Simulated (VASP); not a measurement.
# Na3Sc2B3O9 (R-3c) in VASP: electric field gradients with r2SCAN

Aim: the electric field gradients of Na3Sc2B3O9 with r2SCAN.

Everything below comes from runs of VASP 6.6.1. Logs are shortened: lines on timing, memory, paths and dates and some standing lists are left out, and cuts for length are marked.

## 1. The cell of the first run

The structure is trigonal, space group R-3c (No. 167). Conventional cell: a = 8.693 Å, b = 8.693 Å, c = 20.101 Å, α = 90.00°, β = 90.00°, γ = 120.00°. Within 3.4 Å of Na (site symmetry 2) lie 8 O at 2.46 to 2.85 Å and 5 B at 2.84 to 3.35 Å and 4 Sc at 3.30 to 3.40 Å. Sc (site symmetry 3) has 6 O at 2.03 to 2.21 Å within 2.7 Å. Within 1.8 Å of B (site symmetry 2) lie 3 O at 1.38 to 1.39 Å. O (site symmetry 1) has 1 B at 1.38 Å within 1.8 Å. Within 1.9 Å of O (site symmetry 2) lie 1 B at 1.39 Å.

## 2. Electric field gradients, r2SCAN

POSCAR

```
Na3Sc2B3O9
1.0
    4.3465419144      2.5094771443      6.7001695430
   -4.3465419144      2.5094771443      6.7001695430
    0.0000000000     -5.0189542886      6.7001695430
Na Sc B O
6 4 6 18
Direct
    0.5845080000      0.9154920000      0.2500000000
    0.4154920000      0.0845080000      0.7500000000
    0.2500000000      0.5845080000      0.9154920000
    0.0845080000      0.7500000000      0.4154920000
    0.9154920000      0.2500000000      0.5845080000
    0.7500000000      0.4154920000      0.0845080000
    0.8281150000      0.8281150000      0.8281150000
    0.1718850000      0.1718850000      0.1718850000
    0.6718850000      0.6718850000      0.6718850000
    0.3281150000      0.3281150000      0.3281150000
    0.9111380000      0.5888620000      0.2500000000
    0.2500000000      0.9111380000      0.5888620000
    0.0888620000      0.4111380000      0.7500000000
    0.4111380000      0.7500000000      0.0888620000
    0.5888620000      0.2500000000      0.9111380000
    0.7500000000      0.0888620000      0.4111380000
    0.9065240000      0.1507840000      0.3139220000
    0.4065240000      0.8139220000      0.6507840000
    0.0934760000      0.8492160000      0.6860780000
    0.3139220000      0.9065240000      0.1507840000
    0.8139220000      0.6507840000      0.4065240000
    0.5712370000      0.7500000000      0.9287630000
    0.3492160000      0.5934760000      0.1860780000
    0.4287630000      0.2500000000      0.0712370000
    0.1860780000      0.3492160000      0.5934760000
    0.1507840000      0.3139220000      0.9065240000
    0.5934760000      0.1860780000      0.3492160000
    0.8492160000      0.6860780000      0.0934760000
    0.9287630000      0.5712370000      0.7500000000
    0.6507840000      0.4065240000      0.8139220000
    0.2500000000      0.0712370000      0.4287630000
    0.0712370000      0.4287630000      0.2500000000
    0.6860780000      0.0934760000      0.8492160000
    0.7500000000      0.9287630000      0.5712370000
```

INCAR.step1

```
SYSTEM = Na3Sc2B3O9
ALGO = Normal ; EDIFF = 1E-4
ENCUT = 520 ; GGA = PE
ISMEAR = -1 ; LASPH = .True.
LCHARG = .False. ; LREAL = Auto
LWAVE = .True. ; NBANDS = 129
NELM = 100 ; PREC = Accurate
SIGMA = 0.02
```

INCAR.step2

```
SYSTEM = Na3Sc2B3O9
ALGO = Normal ; EDIFF = 1E-8
ENCUT = 520 ; ISIF = 2
ISMEAR = -1 ; ISTART = 1
LASPH = .True. ; LCHARG = .False.
LEFG = .True. ; LMIXTAU = .True.
LREAL = Auto ; LWAVE = .False.
METAGGA = R2SCAN ; NBANDS = 129
NELM = 100 ; PREC = Accurate
SIGMA = 0.02
```

KPOINTS

```
k-points
0
Gamma
  3 3 3
  0 0 0
```

Potentials or basis: VASP PAW PBE potentials, release 64 (Na_pv, Sc_sv, B, O).

Command:

```console
> cat potpaw_PBE.64/Na_pv/POTCAR potpaw_PBE.64/Sc_sv/POTCAR potpaw_PBE.64/B/POTCAR potpaw_PBE.64/O/POTCAR > POTCAR
> cp INCAR.step1 INCAR
> mpirun -np 1 vasp_std > vasp.out
> cp INCAR.step2 INCAR
> mpirun -np 1 vasp_std > vasp.out
```

OUTCAR:

```text
SYSTEM = Na3Sc2B3O9
   EDIFF = 1E-8
   ENCUT = 520
   ISIF = 2
   ISMEAR = -1
   ISTART = 1
   LASPH = .True.
   LREAL = Auto
   METAGGA = R2SCAN
   NELM = 100
   PREC = Accurate

 ion  position               nearest neighbor table
   1  0.585  0.915  0.250-
   2  0.415  0.085  0.750-
   3  0.250  0.585  0.915-
   4  0.085  0.750  0.415-
   5  0.915  0.250  0.585-
   6  0.750  0.415  0.085-
   7  0.828  0.828  0.828-  28 2.03  19 2.03  33 2.03  22 2.21  34 2.21  29 2.21   9 3.14
   8  0.172  0.172  0.172-  26 2.03  17 2.03  20 2.03  24 2.21  31 2.21  32 2.21  10 3.14
   9  0.672  0.672  0.672-  21 2.03  30 2.03  18 2.03  22 2.21  34 2.21  29 2.21   7 3.14
  10  0.328  0.328  0.328-  25 2.03  23 2.03  27 2.03  24 2.21  31 2.21  32 2.21   8 3.14
  11  0.911  0.589  0.250-  21 1.38  28 1.38  32 1.39
  12  0.250  0.911  0.589-  19 1.38  18 1.38  31 1.39
  13  0.089  0.411  0.750-  25 1.38  26 1.38  29 1.39
  14  0.411  0.750  0.089-  23 1.38  20 1.38  22 1.39
  15  0.589  0.250  0.911-  30 1.38  33 1.38  24 1.39
  16  0.750  0.089  0.411-  17 1.38  27 1.38  34 1.39
  17  0.907  0.151  0.314-  16 1.38   8 2.03
  18  0.407  0.814  0.651-  12 1.38   9 2.03
  19  0.093  0.849  0.686-  12 1.38   7 2.03
  20  0.314  0.907  0.151-  14 1.38   8 2.03
  21  0.814  0.651  0.407-  11 1.38   9 2.03
  22  0.571  0.750  0.929-  14 1.39   9 2.21   7 2.21
  23  0.349  0.593  0.186-  14 1.38  10 2.03
  24  0.429  0.250  0.071-  15 1.39  10 2.21   8 2.21
  25  0.186  0.349  0.593-  13 1.38  10 2.03
  26  0.151  0.314  0.907-  13 1.38   8 2.03
  27  0.593  0.186  0.349-  16 1.38  10 2.03
  28  0.849  0.686  0.093-  11 1.38   7 2.03
  29  0.929  0.571  0.750-  13 1.39   9 2.21   7 2.21
  30  0.651  0.407  0.814-  15 1.38   9 2.03
  31  0.250  0.071  0.429-  12 1.39  10 2.21   8 2.21
  32  0.071  0.429  0.250-  11 1.39  10 2.21   8 2.21
  33  0.686  0.093  0.849-  15 1.38   7 2.03
  34  0.750  0.929  0.571-  16 1.39   9 2.21   7 2.21

  LATTYP: Found a trigonal (rhomboedric) cell.
 ALAT       =     8.3715096641
 COS(alpha) =     0.4608492996

  Lattice vectors:

 A1 = (   4.3465419144,   2.5094771443,   6.7001695430)
 A2 = (  -4.3465419144,   2.5094771443,   6.7001695430)
[... 954 lines left out ...]
    118       5.9678      0.00000
 [bands above 118 left out]

------------------------ aborting loop because EDIFF is reached ----------------------------------------

  FORCE on cell =-STRESS in cart. coord.  units (eV):
  Direction    XX          YY          ZZ          XY          YZ          ZX
  --------------------------------------------------------------------------------------
  -------------------------------------------------------------------------------------
  Total       -9.0425770     -9.0425770     -7.0410585     -0.0000000      0.0000000      0.0000000
  in kB      -33.0398934    -33.0398934    -25.7267174     -0.0000000      0.0000000      0.0000000
  external PRESSURE =     -30.6021681 kB  Pullay stress =       0.0000000 kB

 VOLUME and BASIS-vectors are now :
 -----------------------------------------------------------------------------
  energy-cutoff  :      520.00
  volume of cell :      438.49
      direct lattice vectors                 reciprocal lattice vectors
     4.346541914  2.509477144  6.700169543     0.115033976  0.066414897  0.049749985
    -4.346541914  2.509477144  6.700169543    -0.115033976  0.066414897  0.049749985
     0.000000000 -5.018954289  6.700169543     0.000000000 -0.132829794  0.049749985

 POSITION                                       TOTAL-FORCE (eV/Angst)
 -----------------------------------------------------------------------------------
     -1.43864      2.50948     11.72530        -0.078470      0.000000     -0.000000
      1.43864     -2.50948      8.37521         0.078470      0.000000     -0.000000
     -1.45395     -2.50063     11.72530         0.039235     -0.067957     -0.000000
     -2.89259      0.00884      8.37521        -0.039235     -0.067957     -0.000000
      2.89259     -0.00884     11.72530         0.039235      0.067957     -0.000000
      1.45395      2.50063      8.37521        -0.039235      0.067957     -0.000000
[... 26 lines left out ...]
      2.57577     -2.30590     10.91304        -0.199664     -0.019217      0.136627
     -0.77700      1.34580     15.07538        -0.090054      0.155979     -0.000000
 -----------------------------------------------------------------------------------
    total drift:                               -0.000000     -0.000000      0.000000

  FREE ENERGIE OF THE ION-ELECTRON SYSTEM (eV)
  ---------------------------------------------------
  free  energy   TOTEN  =      -315.6684654944 eV

  energy  without entropy=     -315.6684654943  energy(sigma->0) =     -315.66846549

 Electric field gradients (V/A^2)
---------------------------------------------------------------------
 ion       V_xx      V_yy      V_zz      V_xy      V_xz      V_yz
---------------------------------------------------------------------
   1     -14.613     6.008     8.606    -0.000     0.000     6.272
   2     -14.613     6.008     8.606     0.000     0.000     6.272
   3       0.852    -9.458     8.606     8.929    -5.432    -3.136
   4       0.852    -9.458     8.606    -8.929     5.432    -3.136
   5       0.852    -9.458     8.606    -8.929     5.432    -3.136
   6       0.852    -9.458     8.606     8.929    -5.432    -3.136
[... 26 lines left out ...]
  33      34.170   -47.863    13.693    -3.098   -23.189   -22.769
  34     -13.915    34.976   -21.062   -42.341   -24.308   -14.034
---------------------------------------------------------------------

 Electric field gradients after diagonalization (V/A^2)
 (convention: |V_zz| > |V_xx| > |V_yy|)
----------------------------------------------------------------------
 ion       V_xx      V_yy      V_zz     asymmetry (V_yy - V_xx)/ V_zz
----------------------------------------------------------------------
   1      13.712     0.901   -14.613       0.877
   2      13.712     0.901   -14.613       0.877
   3      13.712     0.901   -14.613       0.877
   4      13.712     0.901   -14.613       0.877
   5      13.712     0.901   -14.613       0.877
   6      13.712     0.901   -14.613       0.877
[... 26 lines left out ...]
  33      50.356     6.237   -56.593       0.780
  34     -59.082    -0.340    59.422       0.989
----------------------------------------------------------------------

           NMR quadrupolar parameters

 Cq : quadrupolar parameter    Cq=e*Q*V_zz/h
 eta: asymmetry parameters     (V_yy - V_xx)/ V_zz
 Q  : nuclear electric quadrupole moment in mb (millibarn)
----------------------------------------------------------------------
 ion       Cq(MHz)       eta       Q (mb)
----------------------------------------------------------------------
   1      -0.035       0.877       1.000
   2      -0.035       0.877       1.000
   3      -0.035       0.877       1.000
   4      -0.035       0.877       1.000
   5      -0.035       0.877       1.000
   6      -0.035       0.877       1.000
[... 26 lines left out ...]
  33      -0.137       0.780       1.000
  34       0.144       0.989       1.000
----------------------------------------------------------------------
```

OUTCAR.step1:

```text
SYSTEM = Na3Sc2B3O9
   EDIFF = 1E-4
   ENCUT = 520
   GGA = PE
   ISMEAR = -1
   LASPH = .True.
[... 1031 lines left out ...]
      1.45395      2.50063      8.37521        -0.017138      0.029684     -0.000000
[... 26 lines left out ...]
      2.57577     -2.30590     10.91304         0.012436      0.016850     -0.004976
     -0.77700      1.34580     15.07538         0.001257     -0.002177     -0.000000
 -----------------------------------------------------------------------------------
    total drift:                               -0.000000     -0.000000      0.000000

  FREE ENERGIE OF THE ION-ELECTRON SYSTEM (eV)
  ---------------------------------------------------
  free  energy   TOTEN  =      -252.5423104671 eV

  energy  without entropy=     -252.5423104671  energy(sigma->0) =     -252.54231047
```

Wall time 45 min (1 thread of Intel Xeon Platinum 8375C at 2.90GHz (Ice Lake), shared host); peak memory 0.8 GiB.

Results:

```
Free energy                             : -315.6685 eV
Pressure                                : -3.1 GPa
Largest force                           : 0.243 eV/Å
Band gap on the k mesh                  : 4.17 eV
Largest electric field gradient by atom : Na -14.6; Sc +10.9; B +34.2; O -56.6, +59.4 (each value once) V/Å²
```

Forces in eV/Å, atoms in the order of the input:
```
Na  -0.078  0.000  0.000
Na   0.078  0.000  0.000
Na   0.039 -0.068  0.000
Na  -0.039 -0.068  0.000
Na   0.039  0.068  0.000
Na  -0.039  0.068  0.000
Sc   0.000  0.000 -0.122
Sc   0.000  0.000  0.122
Sc   0.000  0.000  0.122
Sc   0.000  0.000 -0.122
B   -0.016  0.000  0.000
B    0.008 -0.014  0.000
B    0.016  0.000  0.000
B   -0.008 -0.014  0.000
B    0.008  0.014  0.000
B   -0.008  0.014  0.000
O   -0.083 -0.183 -0.137
O   -0.200  0.019 -0.137
O    0.083  0.183  0.137
O    0.200  0.019 -0.137
O    0.116  0.163 -0.137
O   -0.090 -0.156  0.000
O   -0.083  0.183  0.137
O    0.090  0.156  0.000
O   -0.116 -0.163  0.137
O   -0.116  0.163 -0.137
O    0.200 -0.019  0.137
O    0.116 -0.163  0.137
O    0.180  0.000  0.000
O    0.083 -0.183 -0.137
O    0.090 -0.156  0.000
O   -0.180  0.000  0.000
O   -0.200 -0.019  0.137
O   -0.090  0.156  0.000
```

Levels at points of the mesh, in eV from the valence-band top:
```csv
k point,band 104,band 105,band 106,band 107,band 108,band 109
"(0.00, 0.00, 0.00)",-0.49,-0.32,0.00,4.17,5.10,5.15
```

Electric field gradients, principal values (V/Å²):
| atom | least | middle | greatest (by size) |
| --- | --- | --- | --- |
| 1 Na | 0.901 | 13.712 | -14.613 |
| 2 Na | 0.901 | 13.712 | -14.613 |
| 3 Na | 0.901 | 13.712 | -14.613 |
| 4 Na | 0.901 | 13.712 | -14.613 |
| 5 Na | 0.901 | 13.712 | -14.613 |
| 6 Na | 0.901 | 13.712 | -14.613 |
| 7 Sc | -5.471 | -5.471 | 10.942 |
| 8 Sc | -5.471 | -5.471 | 10.942 |
| 9 Sc | -5.471 | -5.471 | 10.942 |
| 10 Sc | -5.471 | -5.471 | 10.942 |
| 11 B | -16.199 | -17.978 | 34.177 |
| 12 B | -16.199 | -17.978 | 34.177 |
| 13 B | -16.199 | -17.978 | 34.177 |
| 14 B | -16.199 | -17.978 | 34.177 |
| 15 B | -16.199 | -17.978 | 34.177 |
| 16 B | -16.199 | -17.978 | 34.177 |
| 17 O | 6.237 | 50.356 | -56.593 |
| 18 O | 6.237 | 50.356 | -56.593 |
| 19 O | 6.237 | 50.356 | -56.593 |
| 20 O | 6.237 | 50.356 | -56.593 |
| 21 O | 6.237 | 50.356 | -56.593 |
| 22 O | -0.340 | -59.082 | 59.422 |
| 23 O | 6.237 | 50.356 | -56.593 |
| 24 O | -0.340 | -59.082 | 59.422 |
| 25 O | 6.237 | 50.356 | -56.593 |
| 26 O | 6.237 | 50.356 | -56.593 |
| 27 O | 6.237 | 50.356 | -56.593 |
| 28 O | 6.237 | 50.356 | -56.593 |
| 29 O | -0.340 | -59.082 | 59.422 |
| 30 O | 6.237 | 50.356 | -56.593 |
| 31 O | -0.340 | -59.082 | 59.422 |
| 32 O | -0.340 | -59.082 | 59.422 |
| 33 O | 6.237 | 50.356 | -56.593 |
| 34 O | -0.340 | -59.082 | 59.422 |

Caveat: the cell stands under tension; without QUAD_EFG the Cq values of the log hold for a quadrupole moment of 1 mb, not for the nuclei; the PAW data sets were made with another functional, which shifts forces and pressure a little. A k mesh can miss the band edges.
